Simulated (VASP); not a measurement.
# Ca2SiN2 (P4/mbm) in VASP: single point with PBE

Aim: the single point of Ca2SiN2 with PBE.

Everything below comes from runs of VASP 6.6.1. Logs are shortened: lines on timing, memory, paths and dates and some standing lists are left out, and cuts for length are marked.

## Step 1: The cell of the first run

The structure is tetragonal, space group P4/mbm (No. 127). Conventional cell: a = 6.212 Å, b = 6.212 Å, c = 3.461 Å, α = 90.00°, β = 90.00°, γ = 90.00°. Within 3.1 Å of Ca (site symmetry m2m) lie 6 N at 2.32 to 2.66 Å and 1 Ca at 2.58 Å and 4 Si at 2.94 Å. Within 3.0 Å of Si (site symmetry 4/m) lie 4 N at 2.29 Å and 8 Ca at 2.94 Å. Within 3.0 Å of N (site symmetry m2m) lie 2 Si at 2.29 Å and 6 Ca at 2.32 to 2.66 Å.

## Step 2: Single point, PBE

Input file POSCAR:

```
Ca2SiN2
1.0
    6.2120634618      0.0000000000      0.0000000000
    0.0000000000      6.2120634618      0.0000000000
    0.0000000000      0.0000000000      3.4607352228
Ca Si N
4 2 4
Direct
    0.6468712541      0.1468712541      0.5000000000
    0.3531287459      0.8531287459      0.5000000000
    0.1468712541      0.3531287459      0.5000000000
    0.8531287459      0.6468712541      0.5000000000
    0.0000000000      0.0000000000      0.0000000000
    0.5000000000      0.5000000000      0.0000000000
    0.1777286496      0.6777286496      0.0000000000
    0.8222713504      0.3222713504      0.0000000000
    0.6777286496      0.8222713504      0.0000000000
    0.3222713504      0.1777286496      0.0000000000
```

Input file INCAR.step1:

```
SYSTEM = Ca2SiN2
  ALGO = Normal
  EDIFF = 1E-6
  ENCUT = 520
  GGA = PE
  GGA_COMPAT = .False.
  ISIF = 2
  ISMEAR = 0
  LASPH = .True.
  LCHARG = .True.
  LORBIT = 11
  LREAL = .False.
  LWAVE = .False.
  NBANDS = 45
  NEDOS = 2001
  NELM = 120
  PREC = Accurate
  SIGMA = 0.1
```

Input file KPOINTS.step1:

```
k-points
0
Gamma
  6 6 12
  0 0 0
```

Input file INCAR.step2:

```
SYSTEM = Ca2SiN2
  ALGO = Normal
  EDIFF = 1E-6
  ENCUT = 520
  GGA = PE
  GGA_COMPAT = .False.
  ICHARG = 11
  ISIF = 2
  ISMEAR = -5
  LASPH = .True.
  LCHARG = .False.
  LORBIT = 10
  LREAL = .False.
  LWAVE = .False.
  NBANDS = 45
  NEDOS = 2001
  NELM = 120
  PREC = Accurate
  SIGMA = 0.1
```

Input file KPOINTS.step2:

```
k-points
0
Gamma
  9 9 18
  0 0 0
```

Potentials or basis: VASP PAW PBE potentials, release 64 (Ca_sv, Si, N).

Run with:

```
cat potpaw_PBE.64/Ca_sv/POTCAR potpaw_PBE.64/Si/POTCAR potpaw_PBE.64/N/POTCAR > POTCAR
cp INCAR.step1 INCAR
cp KPOINTS.step1 KPOINTS
mpirun -np 1 vasp_std > vasp.out
cp INCAR.step2 INCAR
cp KPOINTS.step2 KPOINTS
mpirun -np 1 vasp_std > vasp.out
```

OUTCAR:

```text
SYSTEM = Ca2SiN2
   EDIFF = 1E-6
   ENCUT = 520
   GGA = PE
   ICHARG = 11
   ISIF = 2
   ISMEAR = -5
   LASPH = .True.
   LORBIT = 10
   LREAL = .False.
   NELM = 120
   PREC = Accurate

 ion  position               nearest neighbor table
   1  0.647  0.147  0.500-   8 2.32   8 2.32   2 2.58   5 2.94   5 2.94   6 2.94   6 2.94
   2  0.353  0.853  0.500-   7 2.32   7 2.32   1 2.58   5 2.94   5 2.94   6 2.94   6 2.94
   3  0.147  0.353  0.500-  10 2.32  10 2.32   4 2.58   5 2.94   5 2.94   6 2.94   6 2.94
   4  0.853  0.647  0.500-   9 2.32   9 2.32   3 2.58   5 2.94   5 2.94   6 2.94   6 2.94
   5  0.000  0.000  0.000-   7 2.29   8 2.29   9 2.29  10 2.29   1 2.94   2 2.94   3 2.94   4 2.94
                             1 2.94   2 2.94   3 2.94   4 2.94
   6  0.500  0.500  0.000-   7 2.29   8 2.29   9 2.29  10 2.29   1 2.94   2 2.94   3 2.94   4 2.94
                             1 2.94   2 2.94   3 2.94   4 2.94
   7  0.178  0.678  0.000-   5 2.29   6 2.29   2 2.32   2 2.32
   8  0.822  0.322  0.000-   5 2.29   6 2.29   1 2.32   1 2.32
   9  0.678  0.822  0.000-   5 2.29   6 2.29   4 2.32   4 2.32
  10  0.322  0.178  0.000-   5 2.29   6 2.29   3 2.32   3 2.32

  LATTYP: Found a simple tetragonal cell.
 ALAT       =     6.2120634618
 C/A-ratio  =     0.5570991417

  Lattice vectors:

 A1 = (   6.2120634618,   0.0000000000,   0.0000000000)
 A2 = (   0.0000000000,   6.2120634618,   0.0000000000)
 A3 = (   0.0000000000,   0.0000000000,   3.4607352228)

Analysis of symmetry for initial positions (statically):
=====================================================================
 Subroutine PRICEL returns:
 Original cell was already a primitive cell.

 Routine SETGRP: Setting up the symmetry group for a
 simple tetragonal supercell.

 Subroutine GETGRP returns: Found 16 space group operations
 (whereof  8 operations were pure point group operations)
 out of a pool of 16 trial point group operations.

The static configuration has the point symmetry C_4h.
 The point group associated with its full space group is D_4h.

Analysis of symmetry for dynamics (positions and initial velocities):
=====================================================================
 Subroutine PRICEL returns:
 Original cell was already a primitive cell.

 Routine SETGRP: Setting up the symmetry group for a
 simple tetragonal supercell.

 Subroutine GETGRP returns: Found 16 space group operations
 (whereof  8 operations were pure point group operations)
 out of a pool of 16 trial point group operations.

The dynamic configuration has the point symmetry C_4h.
 The point group associated with its full space group is D_4h.

 Subroutine INISYM returns: Found 16 space group operations
 (whereof  8 operations are pure point group operations),
 and found     1 'primitive' translations

----------------------------------------------------------------------------------------

                                     Primitive cell

  volume of cell :     133.5488

  direct lattice vectors                    reciprocal lattice vectors
     6.212063462  0.000000000  0.000000000     0.160977106  0.000000000  0.000000000
     0.000000000  6.212063462  0.000000000     0.000000000  0.160977106  0.000000000
     0.000000000  0.000000000  3.460735223     0.000000000  0.000000000  0.288955940

  length of vectors
     6.212063462  6.212063462  3.460735223     0.160977106  0.160977106  0.288955940

  position of ions in fractional coordinates (direct lattice)
     0.646871254  0.146871254  0.500000000
     0.353128746  0.853128746  0.500000000
     0.146871254  0.353128746  0.500000000
     0.853128746  0.646871254  0.500000000
     0.000000000  0.000000000  0.000000000
     0.500000000  0.500000000  0.000000000
     0.177728650  0.677728650  0.000000000
     0.822271350  0.322271350  0.000000000
     0.677728650  0.822271350  0.000000000
     0.322271350  0.177728650  0.000000000

  ion indices of the primitive-cell ions
   primitive index   ion index
                 1           1
                 2           2
                 3           3
                 4           4
                 5           5
                 6           6
                 7           7
                 8           8
                 9           9
                10          10

----------------------------------------------------------------------------------------

 KPOINTS: k-points

Automatic generation of k-mesh.
 Grid dimensions read from file:
 generate k-points for:    9    9   18

 Generating k-lattice:

  Cartesian coordinates                     Fractional coordinates (reciprocal lattice)
     0.017886345  0.000000000  0.000000000     0.111111111  0.000000000  0.000000000
     0.000000000  0.017886345  0.000000000     0.000000000  0.111111111  0.000000000
     0.000000000  0.000000000  0.016053108     0.000000000  0.000000000  0.055555556

  Length of vectors
     0.017886345  0.017886345  0.016053108

  Shift w.r.t. Gamma in fractional coordinates (k-lattice)
     0.000000000  0.000000000  0.000000000

 TETIRR: Found   2169 inequivalent tetrahedra from     8748

 Subroutine IBZKPT returns following result:
 ===========================================

 Found    150 irreducible k-points:

 Following reciprocal coordinates:
            Coordinates               Weight
  0.000000  0.000000  0.000000      1.000000
  0.111111  0.000000  0.000000      4.000000
  0.222222  0.000000  0.000000      4.000000
  0.333333  0.000000  0.000000      4.000000
  0.444444  0.000000  0.000000      4.000000
  0.111111  0.111111  0.000000      4.000000
[... 16 lines left out ...]
  0.333333  0.111111  0.055556     16.000000
  0.444444  0.111111  0.055556     16.000000
 [... further k-points ...]
   k-points           NKPTS =    150   k-points in BZ     NKDIM =    150   number of bands    NBANDS=     45
   number of dos      NEDOS =   2001   number of ions     NIONS =     10
   total plane-waves  NPLWV =  64512
   dimension x,y,z NGX =    48 NGY =   48 NGZ =   28
   dimension x,y,z NGXF=    96 NGYF=   96 NGZF=   56
   ions per type =               4   2   4
   NGX,Y,Z   is equivalent  to a cutoff of  12.85, 12.85, 13.45 a.u.
   NGXF,Y,Z  is equivalent  to a cutoff of  25.69, 25.69, 26.90 a.u.
 SYSTEM =  Ca2SiN2
   PREC   = accura    normal or accurate (medium, high low for compatibility)
   ISTART =      0    job   : 0-new  1-cont  2-samecut
   ICHARG =     11    charge: 1-file 2-atom 10-const
   ISPIN  =      1    spin polarized calculation?
   LNONCOLLINEAR =      F non collinear calculations
   LSORBIT =      F    spin-orbit coupling
   LASPH  =      T    aspherical Exc in radial PAW
   ENCUT  =  520.0 eV  38.22 Ry    6.18 a.u.  11.55 11.55  6.43*2*pi/ulx,y,z
   NELM   =    120;   NELMIN=  2; NELMDL=  0     # of ELM steps
   EDIFF  = 0.1E-05   stopping-criterion for ELM
   LREAL  =      F    real-space projection
   EDIFFG = 0.1E-04   stopping-criterion for IOM
   NSW    =      0    number of steps for IOM
   IBRION =     -1    ionic relax: 0-MD 1-quasi-New 2-CG
   NFREE  =      0    steps in history (QN), initial steepest desc. (CG)
   ISIF   =      2    stress and relaxation
   ISYM   =      2    0-nonsym 1-usesym 2-fastsym
   POTIM  = 0.5000    time-step for ionic-motion
   TEBEG  =    0.0;   TEEND  =   0.0 temperature during run
   PSTRESS=    0.0 pullay stress
   NELECT =      68.0000    total number of electrons
   NUPDOWN=      -1.0000    fix difference up-down
   EMIN   =  10.00;   EMAX   =-10.00  energy-range for DOS
   EFERMI =   0.00;   METHOD = LEGACY
   ISMEAR =    -5;   SIGMA  =   0.10  broadening in eV -4-tet -1-fermi 0-gaus
   EFERMI_NEDOS =   21; number of points for ismear=-14 and -15
   IALGO  =     38    algorithm
   IMIX   =      4    mixing-type and parameters
     AMIX     =   0.40;   BMIX     =  1.00
     AMIX_MAG =   1.60;   BMIX_MAG =  1.00
  volume/ion in A,a.u.               =      13.35        90.12
  Fermi-wavevector in a.u.,A,eV,Ry     =   1.307267  2.470377 23.251649  1.708948
  Thomas-Fermi vector in A             =   2.438013
   LORBIT       =     10    0 simple, 1 ext, 2 COOP (PROOUT), +10 PAW based schemes
   GGA     = PE    functional components
   LHFCALC =     F    Hartree Fock is set to
   AEXX    =    0.0000 exact exchange contribution
   IVDW    =     0    specifies the selected vdW correction
   LEPSILON=     F    determine dielectric tensor
   LRPA    =     F    only Hartree local field effects (RPA)
 non-spin polarized calculation
 Fermi weights with tetrahedron method with Bloechl corrections
  energy-cutoff  :      520.00
  volume of cell :      133.55
 maximum number of plane-waves:      3633
 NGX is ok and might be reduce to    48

 number of electron      68.0000007 magnetization

 Free energy of the ion-electron system (eV)
  ---------------------------------------------------
  ext. energy  EPLUGINS =         0.00000000
  ---------------------------------------------------
  free energy    TOTEN  =       -54.73800164 eV

  energy without entropy =      -54.73800164  energy(sigma->0) =      -54.73800164

 E-fermi :   5.6762     XC(G=0): -11.0944

 val. band max:        5.7257555244   @ k =   0.3333   0.3333   0.0000
 cond. band min:       5.6671193609   @ k =   0.2222   0.1111   0.3889
 fundamental gap:     -0.0586361635
 Fermi energy:         5.6762005900

 k-point     1 :       0.0000    0.0000    0.0000
  band No.  band energies     occupation
      1     -33.6073      2.00000
      2     -33.5295      2.00000
      3     -33.3216      2.00000
      4     -33.3216      2.00000
      5     -15.6156      2.00000
      6     -15.2487      2.00000
[... 37 lines left out ...]
     44      11.4479      0.00000
     45      11.5906      0.00000
[... 1063 lines left out ...]
      5     -15.5122      2.00000
      6     -15.4599      2.00000
[... 37 lines left out ...]
     44      10.6702      0.00000
     45      11.2759      0.00000

 [... further k-points ...]
[... 5 lines left out ...]
  --------------------------------------------------------------------------------------
  -------------------------------------------------------------------------------------
  Total        0.3318547      0.3318547      0.6090076      0.0000000     -0.0000000      0.0000000
  in kB        3.9812406      3.9812406      7.3062264      0.0000000     -0.0000000      0.0000000
  external PRESSURE =       5.0895692 kB  Pullay stress =       0.0000000 kB

 VOLUME and BASIS-vectors are now :
 -----------------------------------------------------------------------------
  energy-cutoff  :      520.00
  volume of cell :      133.55
      direct lattice vectors                 reciprocal lattice vectors
     6.212063462  0.000000000  0.000000000     0.160977106  0.000000000  0.000000000
     0.000000000  6.212063462  0.000000000     0.000000000  0.160977106  0.000000000
     0.000000000  0.000000000  3.460735223     0.000000000  0.000000000  0.288955940

 POSITION                                       TOTAL-FORCE (eV/Angst)
 -----------------------------------------------------------------------------------
      4.01841      0.91237      1.73037        -0.009476     -0.009476      0.000000
      2.19366      5.29969      1.73037         0.009476      0.009476      0.000000
      0.91237      2.19366      1.73037        -0.009476      0.009476      0.000000
      5.29969      4.01841      1.73037         0.009476     -0.009476     -0.000000
      0.00000      0.00000      0.00000         0.000000      0.000000      0.000000
      3.10603      3.10603      0.00000         0.000000      0.000000      0.000000
      1.10406      4.21009      0.00000        -0.028509     -0.028509      0.000000
      5.10800      2.00197      0.00000         0.028509      0.028509      0.000000
      4.21009      5.10800      0.00000        -0.028509      0.028509     -0.000000
      2.00197      1.10406      0.00000         0.028509     -0.028509      0.000000
 -----------------------------------------------------------------------------------
    total drift:                                0.000000      0.000000     -0.000000

  FREE ENERGIE OF THE ION-ELECTRON SYSTEM (eV)
  ---------------------------------------------------
  free  energy   TOTEN  =       -54.7380016444 eV

  energy  without entropy=      -54.7380016444  energy(sigma->0) =      -54.73800164

 total charge

# of ion       s       p       d       tot
------------------------------------------
    1        2.050   5.881   0.407   8.337
    2        2.050   5.881   0.407   8.337
    3        2.050   5.881   0.407   8.337
    4        2.050   5.881   0.407   8.337
    5        0.790   0.675   0.000   1.465
    6        0.790   0.675   0.000   1.465
    7        1.259   2.331   0.000   3.590
    8        1.259   2.331   0.000   3.590
    9        1.259   2.331   0.000   3.590
   10        1.259   2.331   0.000   3.590
--------------------------------------------------
tot         14.815  34.197   1.629  50.641
```

It took 20 min on 1 thread of Oxide Virtual Turin-like, shared host; peak memory 0.71 GiB.

Results:

- Valence electrons inside the program's atomic spheres: Ca 8.34; Si 1.47; N 3.59

Levels at points of the mesh, in eV from the Fermi level:
| k point | band 31 | band 32 | band 33 | band 34 | band 35 | band 36 | band 37 | band 38 |
| --- | --- | --- | --- | --- | --- | --- | --- | --- |
| (0.00, 0.00, 0.00) | -1.10 | -1.10 | -0.71 | 1.16 | 1.27 | 2.52 | 2.58 | 2.58 |
| (0.00, 0.00, 0.50) | -1.35 | -1.14 | -0.56 | -0.56 | -0.28 | 2.73 | 2.73 | 2.88 |
